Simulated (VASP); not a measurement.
# Ag3Au2 in VASP: single point with RPBE+D3+U

Aim: the single point of Ag3Au2 with RPBE+D3+U.

Program: VASP 6.6.1. These are calculated values, not measurements. Logs are shortened: lines on timing, memory, paths and dates and some standing lists are left out, and cuts for length are marked.

## 1. The undisturbed slab

The cell holds a slab with vacuum, 5 atoms: a = 2.915 Å, b = 2.915 Å, c = 24.461 Å, α = 90.00°, β = 90.00°, γ = 120.00°.

## 2. Single point, RPBE+D3+U (the (0 0 1) slab of AgAu, cut from the database cell, not relaxed)

INCAR reads:

```
PREC = Accurate
ENCUT = 520
EDIFF = 1E-7
ISMEAR = -1
SIGMA = 0.02
LREAL = False
LASPH = True
NELM = 100
ALGO = Normal
ISIF = 2
LWAVE = False
LCHARG = False
LMAXMIX = 4
LDAU = True
LDAUTYPE = 1
LDAUL = 2 2
LDAUU = 4 6.2
LDAUJ = 1 1
LDAUPRINT = 1
GGA = RP
IVDW = 11
```

KPOINTS reads:

```
regular mesh
0
Gamma
  10 10 1
```

POSCAR reads:

```
Ag3Au2
2.9152
    0.999991676108     -0.000000000000      0.000000000000
   -0.499995838058      0.866018195084      0.000000000000
    0.000000000000      0.000000000000      8.390944757341
Ag Au
3 2
Direct
    0.6666666667      0.3333333333      0.3066069862
    0.3333333334      0.6666666667      0.5000000000
    0.0000000000      0.0000000000      0.6933930138
    0.0000000000      0.0000000000      0.4033034931
    0.6666666667      0.3333333333      0.5966965069
```

Potentials or basis: VASP PAW PBE potentials, release 64 (Ag, Au).

Launch:

```console
$ cat potpaw_PBE.64/Ag/POTCAR potpaw_PBE.64/Au/POTCAR > POTCAR
$ mpirun -np 1 vasp_std > vasp.out
```

OUTCAR:

```text
PREC = Accurate
   ENCUT = 520
   EDIFF = 1E-7
   ISMEAR = -1
   LREAL = False
   LASPH = True
   NELM = 100
   ISIF = 2
   GGA = RP
   IVDW = 11
 IVDW          = 11

 ion  position               nearest neighbor table
   1  0.667  0.333  0.307-   4 2.90   4 2.90   4 2.90
   2  0.333  0.667  0.500-   4 2.90   5 2.90   5 2.90   4 2.90   4 2.90   5 2.90
   3  0.000  0.000  0.693-   5 2.90   5 2.90   5 2.90
   4  0.000  0.000  0.403-   2 2.90   1 2.90   1 2.90   1 2.90   2 2.90   2 2.90
   5  0.667  0.333  0.597-   2 2.90   3 2.90   3 2.90   2 2.90   3 2.90   2 2.90

  LATTYP: Found a hexagonal cell.
 ALAT       =     2.9151757342
 C/A-ratio  =     8.3910146032

  Lattice vectors:

 A1 = (   2.9151757342,   0.0000000000,   0.0000000000)
 A2 = (  -1.4575878671,   2.5246162423,   0.0000000000)
 A3 = (   0.0000000000,   0.0000000000,  24.4612821566)

Analysis of symmetry for initial positions (statically):
=====================================================================
 Subroutine PRICEL returns:
 Original cell was already a primitive cell.

 Routine SETGRP: Setting up the symmetry group for a
 hexagonal supercell.

 Subroutine GETGRP returns: Found 12 space group operations
 (whereof  6 operations were pure point group operations)
 out of a pool of 24 trial point group operations.

The static configuration has the point symmetry C_3v.
 The point group associated with its full space group is D_3d.

Analysis of symmetry for dynamics (positions and initial velocities):
=====================================================================
 Subroutine PRICEL returns:
 Original cell was already a primitive cell.

 Routine SETGRP: Setting up the symmetry group for a
 hexagonal supercell.

 Subroutine GETGRP returns: Found 12 space group operations
 (whereof  6 operations were pure point group operations)
 out of a pool of 24 trial point group operations.

The dynamic configuration has the point symmetry C_3v.
 The point group associated with its full space group is D_3d.

 Subroutine INISYM returns: Found 12 space group operations
 (whereof  6 operations are pure point group operations),
 and found     1 'primitive' translations

----------------------------------------------------------------------------------------

                                     Primitive cell

  volume of cell :     180.0277

  direct lattice vectors                    reciprocal lattice vectors
     2.915175734  0.000000000  0.000000000     0.343032493  0.198049902  0.000000000
    -1.457587867  2.524616242  0.000000000     0.000000000  0.396099804  0.000000000
     0.000000000  0.000000000 24.461282157     0.000000000  0.000000000  0.040880931

  length of vectors
     2.915175734  2.915175734 24.461282157     0.396099804  0.396099804  0.040880931

  position of ions in fractional coordinates (direct lattice)
     0.666666667  0.333333333  0.306606986
     0.333333333  0.666666667  0.500000000
     0.000000000  0.000000000  0.693393014
     0.000000000  0.000000000  0.403303493
     0.666666667  0.333333333  0.596696507

  ion indices of the primitive-cell ions
   primitive index   ion index
                 1           1
                 2           2
                 3           3
                 4           4
                 5           5

----------------------------------------------------------------------------------------

 KPOINTS: regular mesh

Automatic generation of k-mesh.
 Grid dimensions read from file:
 generate k-points for:   10   10    1

 Generating k-lattice:

[... 31 lines left out ...]
  0.300000  0.300000  0.000000      6.000000
   k-points           NKPTS =     14   k-points in BZ     NKDIM =     14   number of bands    NBANDS=     33
   number of dos      NEDOS =    301   number of ions     NIONS =      5
   total plane-waves  NPLWV = 110592
   dimension x,y,z NGX =    24 NGY =   24 NGZ =  192
   dimension x,y,z NGXF=    48 NGYF=   48 NGZF=  384
   ions per type =               3   2
   NGX,Y,Z   is equivalent  to a cutoff of  13.69, 13.69, 13.05 a.u.
   NGXF,Y,Z  is equivalent  to a cutoff of  27.37, 27.37, 26.10 a.u.
 SYSTEM =  unknown system
   PREC   = accura    normal or accurate (medium, high low for compatibility)
   ISTART =      0    job   : 0-new  1-cont  2-samecut
   ICHARG =      2    charge: 1-file 2-atom 10-const
   ISPIN  =      1    spin polarized calculation?
   LNONCOLLINEAR =      F non collinear calculations
   LSORBIT =      F    spin-orbit coupling
   LASPH  =      T    aspherical Exc in radial PAW
   ENCUT  =  520.0 eV  38.22 Ry    6.18 a.u.   5.42  5.42 45.48*2*pi/ulx,y,z
   NELM   =    100;   NELMIN=  2; NELMDL= -5     # of ELM steps
   EDIFF  = 0.1E-06   stopping-criterion for ELM
   LREAL  =      F    real-space projection
   EDIFFG = 0.1E-05   stopping-criterion for IOM
   NSW    =      0    number of steps for IOM
   IBRION =     -1    ionic relax: 0-MD 1-quasi-New 2-CG
   NFREE  =      0    steps in history (QN), initial steepest desc. (CG)
   ISIF   =      2    stress and relaxation
   ISYM   =      2    0-nonsym 1-usesym 2-fastsym
   POTIM  = 0.5000    time-step for ionic-motion
   TEBEG  =    0.0;   TEEND  =   0.0 temperature during run
   PSTRESS=    0.0 pullay stress
   NELECT =      55.0000    total number of electrons
   NUPDOWN=      -1.0000    fix difference up-down
   EMIN   =  10.00;   EMAX   =-10.00  energy-range for DOS
   EFERMI =   0.00;   METHOD = LEGACY
   ISMEAR =    -1;   SIGMA  =   0.02  broadening in eV -4-tet -1-fermi 0-gaus
   EFERMI_NEDOS =   21; number of points for ismear=-14 and -15
   IALGO  =     38    algorithm
   IMIX   =      4    mixing-type and parameters
     AMIX     =   0.40;   BMIX     =  1.00
     AMIX_MAG =   1.60;   BMIX_MAG =  1.00
  volume/ion in A,a.u.               =      36.01       242.98
  Fermi-wavevector in a.u.,A,eV,Ry     =   1.102595  2.083602 16.540812  1.215715
  Thomas-Fermi vector in A             =   2.239040
   LORBIT       =      0    0 simple, 1 ext, 2 COOP (PROOUT), +10 PAW based schemes
 LDA+U is selected, type is set to LDAUTYPE =  1
   angular momentum for each species LDAUL =     2    2
   U (eV)           for each species LDAUU =   4.0  6.2
   J (eV)           for each species LDAUJ =   1.0  1.0
   GGA     = RP    functional components
   LHFCALC =     F    Hartree Fock is set to
   AEXX    =    0.0000 exact exchange contribution
   IVDW    =    11    specifies the selected vdW correction
   LEPSILON=     F    determine dielectric tensor
   LRPA    =     F    only Hartree local field effects (RPA)
 non-spin polarized calculation
  energy-cutoff  :      520.00
  volume of cell :      180.03
 maximum number of plane-waves:      4927
 NGX is ok and might be reduce to    24
   NGX = 11   NGY = 11   NGZ = 91

atom =   1  type =  1  l = 2

 onsite density matrix

spin component  1
[... 149 lines left out ...]
  o =  0.9006  v = -0.0000  0.0000  1.0000  0.0000 -0.0000  0.0000  0.0000  0.0000  0.0000  0.0000      0.0000  0.0000  0.0000  0.0000  0.0000  0.0000  0.0000  0.0000  0.0000  0.0000
  o =  0.9006  v =  0.0000  0.0000  0.0000  0.0000  0.0000 -0.0000  0.0000  1.0000  0.0000 -0.0000      0.0000  0.0000  0.0000  0.0000  0.0000  0.0000  0.0000  0.0000  0.0000  0.0000
  o =  0.9062  v = -0.7207  0.2736 -0.0000  0.3939 -0.5006  0.0000  0.0000  0.0000  0.0000  0.0000      0.0000  0.0000  0.0000  0.0000  0.0000  0.0000  0.0000  0.0000  0.0000  0.0000
  o =  0.9062  v =  0.0000  0.0000  0.0000  0.0000  0.0000 -0.7207  0.2736 -0.0000  0.3939 -0.5006      0.0000  0.0000  0.0000  0.0000  0.0000  0.0000  0.0000  0.0000  0.0000  0.0000
  o =  0.9062  v = -0.5006 -0.3939 -0.0000  0.2736  0.7207  0.0000  0.0000  0.0000  0.0000  0.0000      0.0000  0.0000  0.0000  0.0000  0.0000  0.0000  0.0000  0.0000  0.0000  0.0000
  o =  0.9062  v =  0.0000  0.0000  0.0000  0.0000  0.0000 -0.5006 -0.3939 -0.0000  0.2736  0.7207      0.0000  0.0000  0.0000  0.0000  0.0000  0.0000  0.0000  0.0000  0.0000  0.0000
  o =  0.9167  v =  0.0000  0.0000  0.0000  0.0000  0.0000 -0.3940 -0.5004 -0.0000 -0.7208 -0.2736      0.0000  0.0000  0.0000  0.0000  0.0000  0.0000  0.0000  0.0000  0.0000  0.0000
  o =  0.9167  v = -0.3940 -0.5004 -0.0000 -0.7208 -0.2736  0.0000  0.0000  0.0000  0.0000  0.0000      0.0000  0.0000  0.0000  0.0000  0.0000  0.0000  0.0000  0.0000  0.0000  0.0000
  o =  0.9167  v =  0.2736 -0.7208  0.0000  0.5004 -0.3940  0.0000  0.0000  0.0000  0.0000  0.0000      0.0000  0.0000  0.0000  0.0000  0.0000  0.0000  0.0000  0.0000  0.0000  0.0000
  o =  0.9167  v =  0.0000  0.0000  0.0000  0.0000  0.0000  0.2736 -0.7208  0.0000  0.5004 -0.3940      0.0000  0.0000  0.0000  0.0000  0.0000  0.0000  0.0000  0.0000  0.0000  0.0000

 number of electron      55.0000002 magnetization

 Free energy of the ion-electron system (eV)
  ---------------------------------------------------
  ext. energy  EPLUGINS =         0.00000000
  ---------------------------------------------------
  free energy    TOTEN  =        -3.49406621 eV

  energy without entropy =       -3.49021979  energy(sigma->0) =       -3.49214300

 E-fermi :   1.8252     XC(G=0):  -6.5200

 val. band max:        1.6471446290   @ k =   0.3000   0.0000   0.0000
 cond. band min:       1.8352331594   @ k =   0.3000   0.2000   0.0000
 fundamental gap:      0.1880885304
 Fermi energy:         1.8252281400

 k-point     1 :       0.0000    0.0000    0.0000
  band No.  band energies     occupation
      1      -6.2527      2.00000
      2      -5.8627      2.00000
      3      -5.1512      2.00000
      4      -4.7269      2.00000
      5      -4.4839      2.00000
      6      -3.7568      2.00000
[... 493 lines left out ...]
     32       6.9766      0.00000
     33       7.1631      0.00000

------------------------ aborting loop because EDIFF is reached ----------------------------------------

 Edisp (eV)   -3.48655

 E8    (eV) :    -0.9251

  FORCE on cell =-STRESS in cart. coord.  units (eV):
  Direction    XX          YY          ZZ          XY          YZ          ZX
  --------------------------------------------------------------------------------------
  -------------------------------------------------------------------------------------
  Total       1.47766     1.47766     1.81997    -0.00000    -0.00000     0.00000
  in kB      13.15056    13.15056    16.19701    -0.00000    -0.00000     0.00000
  external pressure =       14.17 kB  Pullay stress =        0.00 kB

 VOLUME and BASIS-vectors are now :
 -----------------------------------------------------------------------------
  energy-cutoff  :      520.00
  volume of cell :      180.03
      direct lattice vectors                 reciprocal lattice vectors
     2.915175734  0.000000000  0.000000000     0.343032493  0.198049902  0.000000000
    -1.457587867  2.524616242  0.000000000     0.000000000  0.396099804  0.000000000
     0.000000000  0.000000000 24.461282157     0.000000000  0.000000000  0.040880931

 POSITION                                       TOTAL-FORCE (eV/Angst)
 -----------------------------------------------------------------------------------
      1.45759      0.84154      7.50000         0.000000     -0.000000     -0.332269
      0.00000      1.68308     12.23064        -0.000000     -0.000000      0.000000
      0.00000      0.00000     16.96128        -0.000000     -0.000000      0.332269
      0.00000      0.00000      9.86532         0.000000      0.000000      0.253057
      1.45759      0.84154     14.59596         0.000000     -0.000000     -0.253057
 -----------------------------------------------------------------------------------
    total drift:                               -0.000000      0.000000     -0.000000

  FREE ENERGIE OF THE ION-ELECTRON SYSTEM (eV)
  ---------------------------------------------------
  free  energy   TOTEN  =        -6.9806193662 eV

  energy  without entropy=       -6.9767729487  energy(sigma->0) =       -6.97869616
```

Wall time 2.6 min (1 thread of Intel Xeon Platinum 8559C (Emerald Rapids), shared host); peak memory 0.36 GiB.

What came out:

| Item | Value |
| --- | --- |
| Free energy | -6.9806 eV |
| Largest force | 0.332 eV/Å |
| Band gap on the k mesh | none (metal or under the smearing width) |
| Dispersion energy per atom | -0.697 eV |

Forces on the atoms (eV/Å):
```
Ag   0.000  0.000 -0.332
Ag   0.000  0.000  0.000
Ag   0.000  0.000  0.332
Au   0.000  0.000  0.253
Au   0.000  0.000 -0.253
```

Eigenvalues of the final occupation matrices:
```csv
site,spin,trace,eigenvalues
site 1 d,1,4.68,0.93 0.93 0.94 0.94 0.94
site 1 d,2,4.68,0.93 0.93 0.94 0.94 0.94
site 2 d,1,4.68,0.93 0.93 0.93 0.94 0.94
site 2 d,2,4.68,0.93 0.93 0.93 0.94 0.94
site 3 d,1,4.68,0.93 0.93 0.94 0.94 0.94
site 3 d,2,4.68,0.93 0.93 0.94 0.94 0.94
site 4 d,1,4.55,0.90 0.91 0.91 0.92 0.92
site 4 d,2,4.55,0.90 0.91 0.91 0.92 0.92
site 5 d,1,4.55,0.90 0.91 0.91 0.92 0.92
site 5 d,2,4.55,0.90 0.91 0.91 0.92 0.92
```

Caveat: the PAW data sets were made with another functional, which shifts forces and pressure a little; U without spin polarisation on a metal has little footing; the U is typed as a test and isn't derived for this compound.
